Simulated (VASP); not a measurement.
# CuI (Marshite): optical spectrum, part 3 of 4

What does the band structure of CuI (Marshite) give for its optical response? The cell is of the zinc-blende type, one of the forms listed for this formula. The start is a cell from a database of measured crystal structures.

VASP 6.6.1, plane waves and PAW; the level of theory is named at each step.

So far, gap on the k-mesh (eV): step 2 (ground state) 1.14; step 3 (spectrum) 1.14. Also mean electronic dielectric tensor with local fields: step 4 (static response with local fields) 6.39.

The database entry behind the starting cell differs from later determinations by our own check (about 0.15 % long (mineral sample)), so it need not match the best structure at ambient conditions.

## Step 5: Spectrum at r2SCAN

This step: r2SCAN; plane waves and PAW (I, Cu) (VASP 6.6.1).

The spectrum is made again with r2SCAN.

The input, INCAR:

```
SYSTEM = CuI
PREC = Accurate
ENCUT = 400
EDIFF = 1E-07
NELM = 100
ISMEAR = 0
SIGMA = 0.05
LREAL = .FALSE.
ALGO = Normal
METAGGA = R2SCAN
LASPH = .TRUE.
NBANDS = 36
LWAVE = .FALSE.
LCHARG = .FALSE.
KPAR = 4
LOPTICS = .TRUE.
NEDOS = 2000
CSHIFT = 0.2
```

The input, POSCAR:

```
CuI
1.0
    0.0000000000      3.0315000000      3.0315000000
    3.0315000000      0.0000000000      3.0315000000
    3.0315000000      3.0315000000      0.0000000000
I Cu
1 1
Direct
    0.0000000000      0.0000000000      0.0000000000
    0.7500000000      0.7500000000      0.7500000000
```

The input, KPOINTS:

```
Automatic mesh
0
Gamma
10 10 10
0 0 0
```

Potentials, in the order of the species: I and Cu (PBE family, release 64).

Started as:

```bash
$ mpirun -np 4 vasp_std
```

Log:

```text
[banner, memory and clock lines left out]
running    4 mpi-ranks, on    1 nodes
 distrk:  each k-point on    1 cores,    4 groups
 distr:  one band on    1 cores,    1 groups

 POSCAR found type information on POSCAR I Cu
 POSCAR found :  2 types and       2 ions
|                                                                             |
|               ----> ADVICE to this user running VASP <----                  |
|                                                                             |
|     You enforced a specific xc type in the INCAR file but a different       |
|     [... a line on the potential file left out ...]
|     I HOPE YOU KNOW WHAT YOU ARE DOING!                                     |
|                                                                             |

 LDA part: xc-table for (None), standard interpolation
 POSCAR, INCAR and KPOINTS ok, starting setup
 FFT: planning ... GRIDC
 FFT: planning ... GRID_SOFT
 FFT: planning ... GRID
 WAVECAR not read
 entering main loop
       N       E                     dE             d eps       ncg     rms          rms(c)
DAV:   1     0.739307453513E+02    0.73931E+02   -0.52202E+03  3852   0.443E+02
DAV:   2    -0.257077031395E+02   -0.99638E+02   -0.82263E+02  3796   0.138E+02
DAV:   3    -0.387469068618E+02   -0.13039E+02   -0.12486E+02  4108   0.420E+01
DAV:   4    -0.390805501572E+02   -0.33364E+00   -0.33296E+00  4184   0.671E+00
DAV:   5    -0.390897112539E+02   -0.91611E-02   -0.91596E-02  4340   0.120E+00    0.575E+00
DAV:   6    -0.361433726340E+02    0.29463E+01   -0.29225E+00  4444   0.273E+01    0.455E+00
DAV:   7    -0.357858519564E+02    0.35752E+00   -0.48525E-01  4900   0.153E+01    0.235E+00
DAV:   8    -0.358339324962E+02   -0.48081E-01   -0.21908E-01  4328   0.847E+00    0.149E+00
DAV:   9    -0.357882412698E+02    0.45691E-01   -0.10794E-01  4520   0.599E+00    0.222E-01
DAV:  10    -0.357890006275E+02   -0.75936E-03   -0.54856E-03  5212   0.569E-01    0.130E-01
DAV:  11    -0.357890538361E+02   -0.53209E-04   -0.14131E-04  5280   0.666E-02    0.125E-01
DAV:  12    -0.357889215419E+02    0.13229E-03   -0.17028E-04  4816   0.320E-01    0.122E-02
DAV:  13    -0.357889273875E+02   -0.58456E-05   -0.24578E-05  3920   0.190E-02    0.128E-02
DAV:  14    -0.357889308736E+02   -0.34861E-05   -0.39146E-06  4456   0.371E-02    0.858E-03
DAV:  15    -0.357889300709E+02    0.80271E-06   -0.11899E-06  4824   0.264E-02    0.134E-03
DAV:  16    -0.357889301098E+02   -0.38894E-07   -0.81455E-08  3892   0.199E-03
   1 F= -.35788930E+02 E0= -.35788930E+02  d E =-.362898E-12
 optical routines
 imaginary and real dielectric function
 direction            1
 direction            2
 direction            3
```

It took 35 s on 4 MPI ranks of Intel Xeon 6975P-C (Granite Rapids), shared host; peak memory 0.91 GiB; 2.2 min of CPU time.

OUTCAR, selected parts (step 5):

```text
   NELECT =      18.0000    total number of electrons

 E-fermi :   4.4790

 k-point     1 :       0.0000    0.0000    0.0000
  band No.  band energies     occupation
    ...
      5       2.4276      2.00000
      6       2.4276      2.00000
      7       4.2595      2.00000
      8       4.2595      2.00000
      9       4.2595      2.00000
     10       5.8707      0.00000
     11       9.5011      0.00000
     12       9.5014      0.00000
     13       9.5014      0.00000
     14      12.9035      0.00000
    ...

  Total       -0.3886798     -0.3886798     -0.3886798     -0.0000000     -0.0000000      0.0000000
  in kB      -11.1763452    -11.1763452    -11.1763452     -0.0000000     -0.0000000      0.0000000
  external PRESSURE =     -11.1763452 kB  Pullay stress =       0.0000000 kB

 POSITION                                       TOTAL-FORCE (eV/Angst)
 -----------------------------------------------------------------------------------
      0.00000      0.00000      0.00000         0.000000      0.000000      0.000000
      4.54725      4.54725      4.54725        -0.000000     -0.000000     -0.000000
 -----------------------------------------------------------------------------------
    total drift:                                0.000004      0.000004      0.000004

  FREE ENERGIE OF THE ION-ELECTRON SYSTEM (eV)
  ---------------------------------------------------
  free  energy   TOTEN  =       -35.7889301098 eV

  energy  without entropy=      -35.7889301098  energy(sigma->0) =      -35.78893011

 plasma frequency squared (from intraband transitions) (eV^2)
  --------------------------------------------------------------------------------------
       0.000       0.000       0.000
       0.000       0.000       0.000
       0.000       0.000       0.000

[... 8 parts as in an earlier step ...]

[... 8 further parts left out ...]
```

The PAW data sets were made with PBE, which is usual practice but a small mismatch for other functionals.

This step gave:

| Property | Result |
| --- | --- |
| free energy (TOTEN) | -35.79 eV |
| Fermi energy | 4.479 eV |
| pressure | -1.118 GPa |
| gap on the k-mesh | 1.611 eV |
| least direct gap on the k-mesh | 1.611 eV |

Absorption under the direct gap is the tail of the CSHIFT broadening, and fine structure depends on the mesh. Table of imaginary dielectric function, xx by photon energy; read off at these points:

photon energy (eV), imaginary dielectric function, xx and a bar:
```
     0.00       0.00 
     0.50       0.04 
     1.00       0.11 
     1.50       0.35 #
     2.00       0.69 ##
     2.50       1.06 ####
     3.00       1.90 #######
     3.50       2.91 ##########
     4.00       3.05 ##########
     4.50       6.32 ######################
     4.94       6.56 #######################
     5.00       6.40 ######################
     5.50       4.55 ################
     6.00       5.79 ####################
     6.50       6.66 #######################
     7.00       7.42 #########################
     7.36       8.73 ##############################
     7.50       8.42 #############################
     8.00       5.32 ##################
     8.50       3.44 ############
     9.00       4.18 ##############
     9.50       3.71 #############
    10.00       3.51 ############
    10.50       2.30 ########
    11.00       1.89 ######
    11.50       1.41 #####
    12.00       1.27 ####
    12.50       1.38 #####
    13.00       1.10 ####
    13.50       1.08 ####
    14.00       0.97 ###
    14.50       0.85 ###
    15.00       0.80 ###
    15.50       0.82 ###
    16.00       0.68 ##
    16.50       0.63 ##
    17.00       0.59 ##
    17.50       0.53 ##
    18.00       0.58 ##
    18.50       0.46 ##
    19.00       0.39 #
    19.50       0.38 #
    20.00       0.35 #
    20.50       0.36 #
    21.00       0.33 #
    21.50       0.30 #
    22.00       0.26 #
    22.50       0.23 #
    23.00       0.24 #
    23.50       0.21 #
    24.00       0.20 #
    24.50       0.21 #
```

The real dielectric function, xx by photon energy:

photon energy (eV), real dielectric function, xx and a bar from the least value:
```
        0       5.78 #########################
        1       6.02 ##########################
        2       6.76 ############################
        3       7.48 ##############################
        4       6.88 ############################
        5       4.02 ####################
        6       4.93 #######################
        7       2.43 ###############
        8      -2.81 
        9      -0.60 ######
       10      -1.56 ####
       11      -1.30 ####
       12      -0.70 ######
       13      -0.47 #######
       14      -0.35 #######
       15      -0.09 ########
       16      -0.10 ########
       17       0.07 ########
       18       0.10 ########
       19       0.18 #########
       20       0.25 #########
       21       0.30 #########
       22       0.34 #########
       23       0.42 #########
       24       0.46 ##########
```

## Step 6: Spectrum at LDA

This step: LDA; plane waves and PAW (I, Cu) (VASP 6.6.1).

The spectrum is made again with LDA.

Edit INCAR of step 5 so:

```diff
@@ -9,4 +9,3 @@
 ALGO = Normal
-METAGGA = R2SCAN
-LASPH = .TRUE.
+GGA = CA
 NBANDS = 36
```

POSCAR is that of step 5.

KPOINTS is that of step 5.

Started as:

```bash
$ mpirun -np 4 vasp_std
```

Log:

```text
[banner, memory and clock lines left out]
running    4 mpi-ranks, on    1 nodes
 distrk:  each k-point on    1 cores,    4 groups
 distr:  one band on    1 cores,    1 groups

 POSCAR found type information on POSCAR I Cu
 POSCAR found :  2 types and       2 ions
 [... a notice as in an earlier step ...]

 LDA part: xc-table for (Slater(with rela. corr.)+CA(PZ))
 , standard interpolation
 POSCAR, INCAR and KPOINTS ok, starting setup
 FFT: planning ... GRIDC
 FFT: planning ... GRID_SOFT
 FFT: planning ... GRID
 WAVECAR not read
 entering main loop
       N       E                     dE             d eps       ncg     rms          rms(c)
DAV:   1     0.102109572731E+03    0.10211E+03   -0.50822E+03  3832   0.432E+02
DAV:   2     0.575540151764E+01   -0.96354E+02   -0.79842E+02  3792   0.134E+02
DAV:   3    -0.694828508343E+01   -0.12704E+02   -0.12128E+02  4096   0.407E+01
DAV:   4    -0.728354342408E+01   -0.33526E+00   -0.33454E+00  4116   0.663E+00
DAV:   5    -0.729332404888E+01   -0.97806E-02   -0.97789E-02  4556   0.121E+00    0.597E+00
DAV:   6    -0.721029588675E+01    0.83028E-01   -0.18281E+00  4212   0.244E+01    0.373E+00
DAV:   7    -0.695389363608E+01    0.25640E+00   -0.42237E-01  4436   0.150E+01    0.168E+00
DAV:   8    -0.695158015663E+01    0.23135E-02   -0.21777E-02  5360   0.178E+00    0.445E-01
DAV:   9    -0.694786639230E+01    0.37138E-02   -0.74143E-03  4644   0.157E+00    0.114E-01
DAV:  10    -0.694791406885E+01   -0.47677E-04   -0.42526E-04  4324   0.831E-02    0.508E-02
DAV:  11    -0.694791340671E+01    0.66214E-06   -0.16532E-05  5312   0.755E-02    0.529E-03
DAV:  12    -0.694791413300E+01   -0.72629E-06   -0.31347E-06  4068   0.652E-03    0.878E-03
DAV:  13    -0.694791372072E+01    0.41228E-06   -0.38322E-07  4996   0.141E-02    0.298E-03
DAV:  14    -0.694791371860E+01    0.21164E-08   -0.60897E-08  2712   0.271E-03
   1 F= -.69479137E+01 E0= -.69479137E+01  d E =-.173718E-11
 optical routines
 imaginary and real dielectric function
 recalculating local potential from charge density
 direction            1
 direction            2
 direction            3
```

The job ended after 7.6 s (4 MPI ranks; peak memory 0.85 GiB; 28 s of CPU time).

From OUTCAR (step 6):

```text
   NELECT =      18.0000    total number of electrons

 E-fermi :   4.2882

 k-point     1 :       0.0000    0.0000    0.0000
  band No.  band energies     occupation
    ...
      5       2.1585      2.00000
      6       2.1585      2.00000
      7       4.0778      2.00000
      8       4.0778      2.00000
      9       4.0778      2.00000
     10       5.0635      0.00000
     11       8.9232      0.00000
     12       8.9232      0.00000
     13       8.9232      0.00000
     14      12.0505      0.00000
    ...

  Total       -1.5368947     -1.5368947     -1.5368947     -0.0000000      0.0000000     -0.0000000
  in kB      -44.1928465    -44.1928465    -44.1928465     -0.0000000      0.0000000     -0.0000000
  external PRESSURE =     -44.1928465 kB  Pullay stress =       0.0000000 kB

 POSITION                                       TOTAL-FORCE (eV/Angst)
 -----------------------------------------------------------------------------------
      0.00000      0.00000      0.00000         0.000000      0.000000      0.000000
      4.54725      4.54725      4.54725        -0.000000     -0.000000     -0.000000
 -----------------------------------------------------------------------------------
    total drift:                               -0.000001     -0.000001     -0.000001

  FREE ENERGIE OF THE ION-ELECTRON SYSTEM (eV)
  ---------------------------------------------------
  free  energy   TOTEN  =        -6.9479137186 eV

  energy  without entropy=       -6.9479137186  energy(sigma->0) =       -6.94791372

[... 9 parts as in an earlier step ...]

[... 8 further parts left out ...]
```

The PAW data sets were made with PBE, though LDA sets exist; this is a small mismatch.

This step gave:

```
free energy (TOTEN)            : -6.948 eV
Fermi energy                   : 4.288 eV
pressure                       : -4.419 GPa
gap on the k-mesh              : 0.9857 eV
least direct gap on the k-mesh : 0.9857 eV
```

The imaginary dielectric function, xx has structure finer than the step of the table below, so its rows give means over 1 eV, whole bins alone (the curve runs from 0 to 25.0 eV). Peaks (eV: height): 4.6: 7.55, 6.8: 9.44.

Absorption under the direct gap is the tail of the CSHIFT broadening, and fine structure depends on the mesh. The imaginary dielectric function, xx by photon energy; means over each step:

photon energy (eV), imaginary dielectric function, xx and a bar:
```
        1       0.64 ##
        2       1.71 ######
        3       3.66 #############
        4       5.53 #####################
        5       5.99 #######################
        6       7.92 ##############################
        7       7.89 ##############################
        8       3.87 ##############
        9       3.70 ##############
       10       2.30 ########
       11       1.37 #####
       12       1.19 ####
       13       1.00 ###
       14       0.84 ###
       15       0.77 ##
       16       0.63 ##
       17       0.58 #
       18       0.45 #
       19       0.38 #
       20       0.35 #
       21       0.28 
       22       0.25 
       23       0.22 
       24       0.19
```

The real dielectric function, xx by photon energy:

```tsv
photon energy (eV)	real dielectric function, xx
0.0	7.11
0.5	7.27
1.0	7.36
1.5	7.83
2.0	7.82
2.5	8.26
3.0	7.55
3.5	6.72
4.0	8.18
4.5	5.42
5.0	4.14
5.5	5.47
6.0	3.91
6.5	2.32
7.0	-1.14
7.5	-2.83
8.0	-0.949
8.5	-0.987
9.0	-1.04
9.5	-1.91
10.0	-1.62
10.5	-1.43
11.0	-1.01
11.5	-0.630
12.0	-0.623
12.5	-0.432
13.0	-0.330
13.5	-0.281
14.0	-0.200
14.5	-0.0725
15.0	-0.139
15.5	-0.0604
16.0	-4.7e-4
16.5	0.0341
17.0	0.116
17.5	0.0387
18.0	0.101
18.5	0.170
19.0	0.215
19.5	0.258
20.0	0.274
20.5	0.288
21.0	0.311
21.5	0.355
22.0	0.394
22.5	0.395
23.0	0.445
23.5	0.443
24.0	0.451
24.5	0.475
```

(Part 3 of 4 ends here.)

[Lines on the potential files, build, host, timing and source positions are cut from VASP's logs without a mark.]

[Logs are printed without paths, hosts, clocks, repeated set-up lines and the standing remarks that a program may print on its own settings, such as how far it seeks lower states.]

[Hosts, paths, dates, database ids (printed as entryN), source tags and the programs' standing remarks are cut or masked in the printed files.]
